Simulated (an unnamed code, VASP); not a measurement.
# SiO2 (Cristobalite): VASP beside the unnamed code

Aim: how closely do two programs agree when they are given the same cell, functional and k mesh? The cell is taken from a series of runs on this material, whose earlier steps may have relaxed, scaled, displaced or heated it; both programs get it as it stands.

Calculated with the unnamed code; plane waves, with VASP 6.6.1 beside it; PBEsol.

## (1) The starting structure

The structure is tetragonal, space group P4_12_12 (No. 92). The conventional cell has a = 5.029 Å, b = 5.029 Å, c = 7.010 Å, α = 90.00°, β = 90.00°, γ = 90.00°. Si has 4 O at 1.62 Å nearest. Nearest to O lie 2 Si at 1.62 Å. Farther neighbours and most contacts between anions are not listed.

Coordinates:

```cif
data_structure
_symmetry_space_group_name_H-M 'P 1'
_symmetry_Int_Tables_number 1
_cell_length_a 5.0293
_cell_length_b 5.0293
_cell_length_c 7.0098
_cell_angle_alpha 90.000
_cell_angle_beta 90.000
_cell_angle_gamma 90.000
_cell_volume 177.30
loop_
_atom_site_label
_atom_site_type_symbol
_atom_site_fract_x
_atom_site_fract_y
_atom_site_fract_z
_atom_site_occupancy
Si1 Si 0.29797 0.29797 0.00000 1
Si2 Si 0.20203 0.79797 0.25000 1
Si3 Si 0.70203 0.70203 0.50000 1
Si4 Si 0.79797 0.20203 0.75000 1
O5 O 0.23961 0.10170 0.17824 1
O6 O 0.39830 0.73961 0.42824 1
O7 O 0.76039 0.89830 0.67824 1
O8 O 0.60170 0.26039 0.92824 1
O9 O 0.73961 0.39830 0.57176 1
O10 O 0.89830 0.76039 0.32176 1
O11 O 0.26039 0.60170 0.07176 1
O12 O 0.10170 0.23961 0.82176 1
```

## (2) the unnamed code: relaxation of cell and atoms, PBEsol

The unnamed code runs on its PAW soft_1 files.

The relaxed volume is the usual yardstick between codes: in a stiff, nearly cubic crystal its relative difference is about their pressure difference at one cell divided by the bulk modulus.

input.yaml reads:

```yaml
crystal:
  lattice:
    - [5.0292935859, 0.0, 0.0]
    - [0.0, 5.0292935859, 0.0]
    - [0.0, 0.0, 7.0097951535]
  atoms:
    - { symbol: Si, position: [0.2979689101, 0.2979689101, 0.0] }
    - { symbol: Si, position: [0.2020310899, 0.7979689101, 0.25] }
    - { symbol: Si, position: [0.7020310899, 0.7020310899, 0.5] }
    - { symbol: Si, position: [0.7979689101, 0.2020310899, 0.75] }
    - { symbol: O, position: [0.2396064421, 0.1017010291, 0.1782430572] }
    - { symbol: O, position: [0.3982989709, 0.7396064421, 0.4282430572] }
    - { symbol: O, position: [0.7603935579, 0.8982989709, 0.6782430572] }
    - { symbol: O, position: [0.6017010291, 0.2603935579, 0.9282430572] }
    - { symbol: O, position: [0.7396064421, 0.3982989709, 0.5717569428] }
    - { symbol: O, position: [0.8982989709, 0.7603935579, 0.3217569428] }
    - { symbol: O, position: [0.2603935579, 0.6017010291, 0.0717569428] }
    - { symbol: O, position: [0.1017010291, 0.2396064421, 0.8217569428] }
kpoints:
  mp_grid: { grid: [4, 4, 4] }
hamiltonian:
  xc: pbesol
  pseudopotentials: { kind: paw, paw: { folder: soft_1 }, xc_functional: pbe }
scf:
  occupations: { method: fixed }
output:
  forces: true
  stress: true
  eigenvalues: true
basis:
  ecutwfc: 600.0
relax:
  adjacent_minimum: "off"
  f_tol: 0.001
  max_steps: 60
  cell: { stress_tol: 0.01 }
```

Run with:

```console
> dft run input.yaml --threads 4 --pin off --max-ram 16384MiB --backend cpu --events-out ev --progress --plain --runs-dir out
```

Numbers of over 12 decimals in the logs are rounded to 6 here.

The program printed:

```text
Engine: dft, aarch64-unknown-linux-gnu
Pseudopotentials: kind: paw
Pseudopotential: Si, paw, valence charge 4, recommended cutoff 420 eV (normal), soft_1/Si.paw
Pseudopotential: O, paw, valence charge 6, recommended cutoff 420 eV (normal), soft_1/O.paw
Functional definition: PBEsol
  exchange = pbesol_x
  correlation = pbesol_c
Crystal: 12 atoms, lattice volume = 177.304 Å³
Basis set: ecut = 600 eV, 5897 PW (Γ), exchange–correlation on 90×90×120 points (8 copies of the dense FFT grid, shifted against one another)
Bands: 44, of which v1, the nominal top of the filled ones, is band 32 counted from 1 (31 counted from 0)
Symmetry: 8 space group operations
Space group: P41212 (ITA 92), of the structure as read, at distance tolerance 5.6e-5 Å
k-points: 18 of 64
Non-local potential: Si, projectors of the file, l = 0: 2, l = 1: 2, l = 2: 1
Non-local potential: O, projectors of the file, l = 0: 2, l = 1: 2, l = 2: 1
PAW form: soft (Blöchl's): semilocal exchange-correlation on the pseudo side does not see the compensation charge
PAW frozen core: Si, regenerated for the run's functional, and the local potential with it (the file was generated under x = pbe(κ = 0.804, μ = 0.219515), c = pbe(β = 0.066725))
PAW frozen core: O, regenerated for the run's functional, and the local potential with it (the file was generated under x = pbe(κ = 0.804, μ = 0.219515), c = pbe(β = 0.066725))
PAW one-centre angular grid: Si, 110 points (default); XC on 64 Gauss nodes
PAW one-centre angular grid: O, 110 points (default); XC on 64 Gauss nodes
Initial density: superposition of atomic densities (chi_scale 0.1, normalization cell, long waves kept (reshape's long-wave potential 0.00 eV rms))
Initial wavefunctions: pseudopotential atomic-orbital guess
Functional: x = pbesol(κ = 0.804, μ = 0.123457), c = pbesol(β = 0.046)
SCF iter   1: F=—  HF=-6992.602248 eV  |F-HF|=—  |Δ(HF+E_count)|=         —  Δρ=1.15e-1  dr2=2.15e1  ethr=3.10e-3  ⟨swp⟩=4.7  Hψ=3219  notcnv=0  defer=160
preconditioner: auto → Resta (q_TF=auto, 2.302 Å⁻¹)  ε∞=2.6  [insulator: Δε(μ)=7.011 eV  Ē_g=17.736 eV  n_scr=36 (ndim 8)  ℏωp=22.3 eV  f_vac=0.125  ε∞_Penn≈2.6]
SCF iter   2: F=—  HF=-6986.689328 eV  |F-HF|=—  |Δ(HF+E_count)|=    5.91e0  Δρ=4.06e-2  dr2=1.19e0  ethr=3.10e-3  ⟨swp⟩=4.2  Hψ=2123  notcnv=0  defer=168
SCF iter   3: F=—  HF=-6986.543763 eV  |F-HF|=—  |Δ(HF+E_count)|=   1.46e-1  Δρ=1.95e-2  dr2=3.89e-1  ethr=1.86e-3  ⟨swp⟩=2.0  Hψ=734  notcnv=0  defer=171
SCF iter   4: F=—  HF=-6986.538498 eV  |F-HF|=—  |Δ(HF+E_count)|=   5.26e-3  Δρ=1.56e-3  dr2=4.03e-3  ethr=6.08e-4  ⟨swp⟩=3.0  Hψ=1311  notcnv=0  defer=172
SCF iter   5: F=—  HF=-6986.547118 eV  |F-HF|=—  |Δ(HF+E_count)|=   8.62e-3  Δρ=3.49e-4  dr2=2.36e-4  ethr=6.29e-6  ⟨swp⟩=3.6  Hψ=1221  notcnv=0  defer=177
SCF iter   6: F=—  HF=-6986.547462 eV  |F-HF|=—  |Δ(HF+E_count)|=   3.44e-4  Δρ=7.43e-5  dr2=1.30e-5  ethr=3.69e-7  ⟨swp⟩=2.1  Hψ=1166  notcnv=0  defer=177
SCF iter   7: F=—  HF=-6986.547429 eV  |F-HF|=—  |Δ(HF+E_count)|=   3.32e-5  Δρ=1.26e-5  dr2=2.73e-7  ethr=2.04e-8  ⟨swp⟩=2.0  Hψ=1407  notcnv=0  defer=177
SCF iter   8: F=-6986.547430 eV  HF=-6986.547430 eV  |F-HF|=3.69e-8  |Δ(HF+E_count)|=   1.04e-6  Δρ=3.00e-6  dr2=1.35e-8  ethr=1.56e-10  ⟨swp⟩=16.7  Hψ=5460  notcnv=0
SCF 1 converged in 8 iterations: F = -6986.547430 eV  dr2 = 1.35e-8
  greatest PAW one-centre occupation: 0.858 electrons in one spin orbital (limit 2), on the O atom at site 10 (counted from 0), in its partial waves of l = 0
relax step   1: F+E_penalty+E_count = -6986.54742978 eV  Δ(F+E_penalty+E_count) = +0.000e0 eV  max|allowed force component| = 5.525e-4 eV/Å  Δτ_max = 0.0000 Å  P = +0.001 GPa  Ω = 177.304 Å³  (8 SCF iters, dr2 threshold 1.00e-7 eV, accepted)
Initial density: handed on by an earlier stage of this run
Initial wavefunctions: pseudopotential atomic-orbital guess (no wavefunctions were taken with the density)
iter 1 solved again at ethr=1.48e-7 eV; its pass at ethr=3.10e-3 eV (dr2=9.48e-5 eV) is discarded
SCF iter   1: F=—  HF=-6986.547500 eV  |F-HF|=—  |Δ(HF+E_count)|=         —  Δρ=3.84e-6  dr2=2.13e-8  ethr=1.48e-7  ⟨swp⟩=4.3  Hψ=5841  notcnv=0  defer=179
eigensolver tolerance schedule: the retry pair's looser diagonalisation over-reported the residual by 4452.75 of it (diagonalisation noise at 0.27 of the residual, at the tolerance the schedule requests for it); recorded, not acted on — ethr = c·dr2/N_el stays at c = 1.0e-1
preconditioner: auto → Resta (q_TF=auto, 2.302 Å⁻¹)  ε∞=2.8  [insulator: Δε(μ)=5.574 eV  Ē_g=16.511 eV  n_scr=36 (ndim 8)  ℏωp=22.3 eV  f_vac=0.236  ε∞_Penn≈2.8]
SCF iter   2: F=—  HF=-6986.547430 eV  |F-HF|=—  |Δ(HF+E_count)|=   7.05e-5  Δρ=1.83e-6  dr2=5.66e-9  ethr=3.33e-11  ⟨swp⟩=3.2  Hψ=1685  notcnv=0  defer=177
SCF iter   3: F=—  HF=-6986.547430 eV  |F-HF|=—  |Δ(HF+E_count)|=   1.12e-8  Δρ=9.00e-7  dr2=1.66e-9  ethr=8.85e-12  ⟨swp⟩=2.1  Hψ=1130  notcnv=0  defer=177
SCF iter   4: F=—  HF=-6986.547430 eV  |F-HF|=—  |Δ(HF+E_count)|=   8.20e-9  Δρ=2.65e-7  dr2=1.16e-10  ethr=2.59e-12  ⟨swp⟩=2.0  Hψ=1179  notcnv=0  defer=177
SCF iter   5: F=-6986.547430 eV  HF=-6986.547430 eV  |F-HF|=2.73e-12  |Δ(HF+E_count)|=  3.81e-10  Δρ=6.13e-8  dr2=4.40e-12  ethr=1.00e-12  ⟨swp⟩=16.7  Hψ=6448  notcnv=0
SCF 2 converged in 5 iterations: F = -6986.547430 eV  dr2 = 4.40e-12
  greatest PAW one-centre occupation: 0.858 electrons in one spin orbital (limit 2), on the O atom at site 11 (counted from 0), in its partial waves of l = 0
relax step   2: F+E_penalty+E_count = -6986.54742979 eV  Δ(F+E_penalty+E_count) = -6.263e-9 eV  max|allowed force component| = 5.560e-4 eV/Å  Δτ_max = 0.0000 Å  P = +0.001 GPa  Ω = 177.304 Å³  stress off target by 8.28e-3 GPa  SCF on the basis re-selected at this cell (its energy is not comparable with the rows above)  (5 SCF iters)
basis re-selected at this cell: Δ(F+E_penalty+E_count) = -6.263e-9 eV, ΔP = +0.000 GPa vs the last step (what re-selecting the basis moved, of the pressure what is left beyond the Pulay correction that the steps carried, after the strain that the cell walked since its last selection, with what the two solves' SCF thresholds leave and, on support functions, any second-order correction that the steps lacked; it is no m [...]
SCF converged after 5 iterations
Free energy (F): -6986.547430 eV
Harris-Foulkes:  -6986.547430 eV  (|F-HF|=2.73e-12)
Internal energy: -6986.547430 eV  (E = F + TS)
E sigma→0 (E₀):  -6986.547430 eV
Fermi energy:    1.050472 eV
--- Per-component energies (eV) ---
  E_band       = -373.886431
  E_kinetic    = 1548.176465
  E_local      = -4539.374305  (includes V_loc(G=0)·N_el)
  E_nonlocal   = 510.872126
  E_hartree    = 1696.395490
  E_xc         = -792.660411
  E_vxc        = -921.314000  (∫ρ·V_xc dr)
  E_paw        = -3256.432520  (= ΣΔE_a)
  E_vpaw       = -365.039278  (= ΣTr[D̂ρ^β])
  E_aug_tail   = 0.001637  (compensation charges beyond the density's cutoff)
  E_ewald      = -2153.934458
  E_core_change = 0.408546  (= ΣΔE_core)
  E_smearing   = -0.000000  (= −TS)
  E_closure    = 0.000000  (closes the sum)
  Σ components = -6986.547430   (vs F -6986.547430, Δ=0.00e0)
--- Forces (eV/Å), atoms counted from 1 ---
  atom   1  Si    -0.00049317    -0.00049317    -0.00000000
  atom   2  Si     0.00049317    -0.00049317     0.00000000
  atom   3  Si     0.00049317     0.00049317    -0.00000000
  atom   4  Si    -0.00049317     0.00049317     0.00000000
  atom   5  O      0.00055601     0.00024760    -0.00032468
  atom   6  O     -0.00024760     0.00055601    -0.00032468
  atom   7  O     -0.00055601    -0.00024760    -0.00032468
  atom   8  O      0.00024760    -0.00055601    -0.00032468
  atom   9  O      0.00055601    -0.00024760     0.00032468
  atom  10  O     -0.00024760    -0.00055601     0.00032468
  atom  11  O     -0.00055601     0.00024760     0.00032468
  atom  12  O      0.00024760     0.00055601     0.00032468
  max |Σ_I F_I| component: 6.18e-18 eV/Å
--- Stress (GPa, compression-positive) ---
       -0.002607       0.000000       0.000000
        0.000000      -0.002607       0.000000
        0.000000       0.000000       0.008276
  P = ⅓ Tr σ = 0.0010 GPa (0.010 kbar)
--- Band table (eV; the first three rows and the last of 18) ---
  k-point 0: bands = [... 28 lower, 0.3742, 0.7661, 0.7661, 1.0505, 6.6240, 9.7202, 9.7202, 10.0377, ... 8 higher]
  k-point 1: bands = [... 28 lower, 0.4199, 0.5779, 0.7312, 0.9375, 6.9654, 8.9585, 9.8587, 10.1772, ... 8 higher]
  k-point 2: bands = [... 28 lower, 0.5287, 0.5287, 0.6564, 0.6564, 7.8472, 7.8472, 10.3181, 10.3181, ... 8 higher]
  k-point 17: bands = [... 28 lower, 0.4196, 0.4196, 0.4196, 0.4196, 10.1196, 10.1196, 10.1196, 10.1196, ... 8 higher]
--- Relaxed structure (1 steps of the walk, 1 accepted, 1 SCFs on fresh bases) ---
  F+E_penalty+E_count = -6986.54742979 eV   max|allowed force component| = 5.560e-4 eV/Å   (the final SCF, on the basis selected at the relaxed cell)
  cell:  # Å, volume = 177.3043 Å³
    - [5.0292935859, 0.0, 0.0]
    - [0.0, 5.0292935859, 0.0]
    - [0.0, 0.0, 7.0097951535]
  atoms:
    - { symbol: Si, position: [0.2979689101, 0.2979689101, 0.0] }
    - { symbol: Si, position: [0.202031, 0.7979689101, 0.25] }
    - { symbol: Si, position: [0.7020310899, 0.7020310899, 0.5] }
    - { symbol: Si, position: [0.7979689101, 0.202031, 0.75] }
    - { symbol: O, position: [0.2396064421, 0.101701, 0.1782430572] }
    - { symbol: O, position: [0.3982989709, 0.739606, 0.428243] }
    - { symbol: O, position: [0.7603935579, 0.8982989709, 0.6782430572] }
    - { symbol: O, position: [0.6017010291, 0.2603935579, 0.928243] }
    - { symbol: O, position: [0.739606, 0.3982989709, 0.571757] }
    - { symbol: O, position: [0.8982989709, 0.7603935579, 0.3217569428] }
    - { symbol: O, position: [0.2603935579, 0.6017010291, 0.0717569428] }
    - { symbol: O, position: [0.101701, 0.2396064421, 0.8217569428] }
```

It took 13 s on 4 threads of Arm Neoverse V1, shared host; peak memory 0.69 GiB.

The column dr2 measures how far the density is from self-consistency, as an energy; F and HF (Harris–Foulkes) agree once it is small.

[end of part 1 of 3]

[Lines on the potential files, build, host, timing and source positions are cut from VASP's logs without a mark.]

[Logs are printed without paths, hosts, clocks, repeated set-up lines and the standing remarks that a program may print on its own settings, such as how far it seeks lower states.]

[Hosts, paths, dates, database ids (printed as entryN), source tags and the programs' standing remarks are cut or masked in the printed files.]

[VASP runs that did not converge can be left out without a line of their own.]
